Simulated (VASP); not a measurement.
# YSi2Ni2: input slips in a relaxation and what they do, part 2 of 2

Aim: see how common mistakes in a VASP relaxation show up, on YSi2Ni2. The starting structure is a measured crystal structure from the Crystallography Open Database. The first relaxation on each setting starts from this cell expanded by 3 % in volume.

VASP 6.6.1.

Results so far: reference 14.56 Å³ an atom.

## 5. Relaxation with a loose energy criterion for the relaxation

Level of this step: PBEsol, spin-polarised from a ferromagnetic start; plane waves and PAW (Y_sv, Ni, Si) (VASP).

A slip made on purpose: a loose energy criterion for the relaxation. Against step 2 the input has EDIFFG = 0.1 (also changed: NELM).

The input, INCAR:

```
SYSTEM = YSi2Ni2
PREC = Accurate
ENCUT = 450
EDIFF = 1E-06
NELM = 60
ISMEAR = 1
SIGMA = 0.15
LREAL = .FALSE.
ALGO = Normal
GGA = PS
NBANDS = 30
ISPIN = 2
MAGMOM = 0 1 1 0 0
LASPH = .TRUE.
LMAXMIX = 4
LORBIT = 11
LWAVE = .FALSE.
LCHARG = .FALSE.
KPAR = 8
IBRION = 2
NSW = 50
ISIF = 3
EDIFFG = 0.1
```

The input, POSCAR:

```
YSi2Ni2
1.0
    0.0000000000     -3.9982005692      0.0000000000
   -3.9982005692      0.0000000000      0.0000000000
    1.9991002846     -1.9991002846     -4.8222803026
Y Ni Si
1 2 2
Direct
    0.0000000000      0.0000000000      0.0000000000
    0.2500000000      0.2500000000      0.5000000000
    0.7500000000      0.7500000000      0.5000000000
    0.6300000000      0.3700000000      0.7400000000
    0.3700000000      0.6300000000      0.2600000000
```

The input, KPOINTS:

```
Automatic mesh
0
Gamma
8 8 8
0 0 0
```

Potentials, in the order of the species: Y_sv, Ni and Si (PBE family, release 64).

Launch:

```
> mpirun -np 8 vasp_std
```

What it wrote:

```text
[... set-up lines as in an earlier step ...]
 entering main loop
       N       E                     dE             d eps       ncg     rms          rms(c)
[... 4 cycles as in an earlier step ...]
DAV:   5    -0.396166552462E+02   -0.13701E-01   -0.13695E-01  8852   0.191E+00    0.381E+01
DAV:   6    -0.491564159492E+02   -0.95398E+01   -0.89570E+01  8490   0.141E+02    0.370E+01
DAV:   7    -0.351071813445E+02    0.14049E+02   -0.34259E+01  9082   0.902E+01    0.148E+01
DAV:   8    -0.357923047854E+02   -0.68512E+00   -0.70322E+00 11228   0.278E+01    0.151E+01
[...]
DAV:  16    -0.351167198896E+02   -0.10389E-05   -0.18000E-05  9610   0.297E-02    0.198E-02
DAV:  17    -0.351167187868E+02    0.11028E-05   -0.18610E-06  5384   0.185E-02    0.616E-03
DAV:  18    -0.351167190125E+02   -0.22574E-06   -0.58633E-07  4698   0.748E-03
   1 F= -.35116719E+02 E0= -.35116255E+02  d E =-.351167E+02  mag=    -0.0001
[...]
N       E                     dE             d eps       ncg     rms          rms(c)
[...]
DAV:  14    -0.351346046128E+02    0.47775E-06   -0.17655E-06  6656   0.981E-03
   2 F= -.35134605E+02 E0= -.35135106E+02  d E =-.178856E-01  mag=     0.0000
 trial-energy change:   -0.017886  1 .order   -0.003790   -0.364888    0.357308
 step:   0.5344(harm=  0.5052)  dis= 0.00359  next Energy=   -35.216366 (dE=-0.996E-01)
[...]
N       E                     dE             d eps       ncg     rms          rms(c)
DAV:   1    -0.366726241962E+02   -0.15380E+01   -0.14419E+01  8560   0.481E+01    0.122E+01
DAV:   2    -0.398071846245E+02   -0.31346E+01   -0.27543E+01  9020   0.777E+01    0.206E+01
DAV:   3    -0.353076011193E+02    0.44996E+01   -0.15430E+01  8918   0.523E+01    0.403E+00
DAV:   4    -0.352306207270E+02    0.76980E-01   -0.85845E-01 10346   0.847E+00    0.222E+00
[...]
DAV:   9    -0.352181294460E+02    0.17130E-03   -0.50933E-04 11966   0.276E-01    0.537E-02
DAV:  10    -0.352181311053E+02   -0.16593E-05   -0.42489E-05  7900   0.434E-02    0.402E-02
DAV:  11    -0.352181312328E+02   -0.12753E-06   -0.21958E-06  7290   0.918E-03
   3 F= -.35218131E+02 E0= -.35218212E+02  d E =-.101412E+00  mag=    -0.0000
[...]
reached required accuracy - stopping structural energy minimisation
```

The job ended after 2.9 min (8 MPI ranks of AMD EPYC 7R43, shared host; peak memory 2.7 GiB).

Parts of OUTCAR (step 5):

```text
  Total        0.1134745      0.1134745     -0.2016222      0.0000000      0.0000000      0.0000000
  in kB        2.4923788      2.4923788     -4.4284747      0.0000000      0.0000000      0.0000000
  external PRESSURE =       0.1854276 kB  Pullay stress =       0.0000000 kB

 POSITION                                       TOTAL-FORCE (eV/Angst)
 -----------------------------------------------------------------------------------
      0.00000     -0.00000     -0.00000         0.000000      0.000000      0.000000
      0.00000     -1.96377     -2.36442        -0.000000      0.000000      0.000000
     -1.96377     -3.92753     -2.36442         0.000000     -0.000000     -0.000000
      0.00000     -3.92753     -3.50275        -0.000000      0.000000     -0.350488
     -1.96377     -1.96377     -1.22610         0.000000     -0.000000      0.350488
 -----------------------------------------------------------------------------------
    total drift:                                0.000000     -0.000000      0.000000

  FREE ENERGIE OF THE ION-ELECTRON SYSTEM (eV)
  ---------------------------------------------------
  free  energy   TOTEN  =       -35.2181312328 eV

  energy  without entropy=      -35.2183741703  energy(sigma->0) =      -35.21821221

 magnetization (x)
# of ion       s       p       d       f       tot
--------------------------------------------------
    1       -0.000  -0.000   0.000  -0.000  -0.000
    2        0.000   0.000  -0.000   0.000   0.000
    3        0.000   0.000  -0.000   0.000   0.000
    4       -0.000  -0.000   0.000   0.000  -0.000
    5       -0.000  -0.000   0.000   0.000  -0.000
--------------------------------------------------
tot         -0.000  -0.000   0.000  -0.000  -0.000

[... 2 parts as in an earlier step ...]

[... 2 further parts left out ...]
[key lines of the parts left out:]
E-fermi :   7.9348
```

With a loose energy criterion for the relaxation the cell ends at 14.589 Å³ an atom, +0.22 % from the reference.

## 6. Relaxation with only the volume free (ISIF = 7)

A slip made on purpose: only the volume free (ISIF = 7). Against step 2 the input has ISIF = 7 (also changed: NELM).

Changes to INCAR since step 5:

```diff
@@ -21,3 +21,3 @@
 NSW = 50
-ISIF = 3
-EDIFFG = 0.1
+ISIF = 7
+EDIFFG = -0.006
```

POSCAR is that of step 5.

KPOINTS is that of step 5.

Launch:

```
> mpirun -np 8 vasp_std
```

What it wrote:

```text
[... set-up lines as in an earlier step ...]
 entering main loop
       N       E                     dE             d eps       ncg     rms          rms(c)
[... 18 cycles as in an earlier step ...]
   1 F= -.35116719E+02 E0= -.35116255E+02  d E =-.351167E+02  mag=    -0.0001
[... from here on, the cycles between the ionic steps are left out ...]
   2 F= -.35125578E+02 E0= -.35126173E+02  d E =-.885930E-02  mag=     0.0000
   3 F= -.35215095E+02 E0= -.35215188E+02  d E =-.983758E-01  mag=     0.0000
   4 F= -.35215089E+02 E0= -.35215195E+02  d E =-.983702E-01  mag=     0.0000
   5 F= -.35215101E+02 E0= -.35215192E+02  d E =-.117616E-04  mag=    -0.0000
   6 F= -.35214814E+02 E0= -.35214881E+02  d E =0.275304E-03  mag=     0.0000
   7 F= -.35215073E+02 E0= -.35215162E+02  d E =0.159188E-04  mag=    -0.0000
   8 F= -.35215087E+02 E0= -.35215180E+02  d E =0.265840E-05  mag=    -0.0000
   9 F= -.35215095E+02 E0= -.35215191E+02  d E =-.548204E-05  mag=    -0.0000
  10 F= -.35215098E+02 E0= -.35215194E+02  d E =-.853512E-05  mag=    -0.0000
[...]
hard stop encountered!  aborting job ...
[...]
soft stop encountered!  aborting job ...
  11 F= -.35215099E+02 E0= -.35215195E+02  d E =0.287438E-03  mag=    -0.0000
 deleting file STOPCAR
```

Run time: 6.8 min. Hardware: 8 MPI ranks; peak memory 2.7 GiB.

The run was stopped at its time limit, after 11 ionic steps.

## 7. All runs side by side

| run | ended | volume (Å³/atom) | change (%) | pressure left (GPa) | core minutes |
| --- | --- | --- | --- | --- | --- |
| reference | converged | 14.556 | - | -0.04 | 69.3 |
| one electron too many | cut off by time | - | - | - | 54.3 |
| too few electronic steps | stopped by VASP | - | - | - | 3.6 |
| a loose energy criterion for the relaxation | converged | 14.589 | 0.22 | 0.02 | 22.9 |
| only the volume free (ISIF = 7) | cut off by time | - | - | - | 54.5 |

Core minutes are wall time times ranks, summed over the relaxations behind a row (those for a bulk modulus apart), on shared hosts.

## 8. Outcome

```
volume of the reference                                                   : 14.56 Å³/atom
volume against the reference, a loose energy criterion for the relaxation : +0.22 %
run with one electron too many                                            : cut off by time
run with too few electronic steps                                         : stopped by VASP
run with only the volume free (ISIF = 7)                                  : cut off by time
```

What this shows: VASP stopped by itself in the run with too few electronic steps. The runs with one electron too many and only the volume free (ISIF = 7) were cut off by time, so they give no result to compare. The log of the run with one electron too many holds a warning on the charge density. Finished, but with signs in the output that stand out against the reference: a loose energy criterion for the relaxation, with the volume changed by +0.2 % (signs: a stress of up to 0.4 GPa and forces of up to 0.35 eV/Å). The reference was restarted once and the runs with a slip weren't, so their cells may not have settled fully. Further runs on this material are not shown.

[Lines on the potential files, build, host, timing and source positions are cut from VASP's logs without a mark.]

[Logs are printed without paths, hosts, clocks, repeated set-up lines and the standing remarks that a program may print on its own settings, such as how far it seeks lower states.]

[Hosts, paths, dates, database ids (printed as entryN), source tags and the programs' standing remarks are cut or masked in the printed files.]
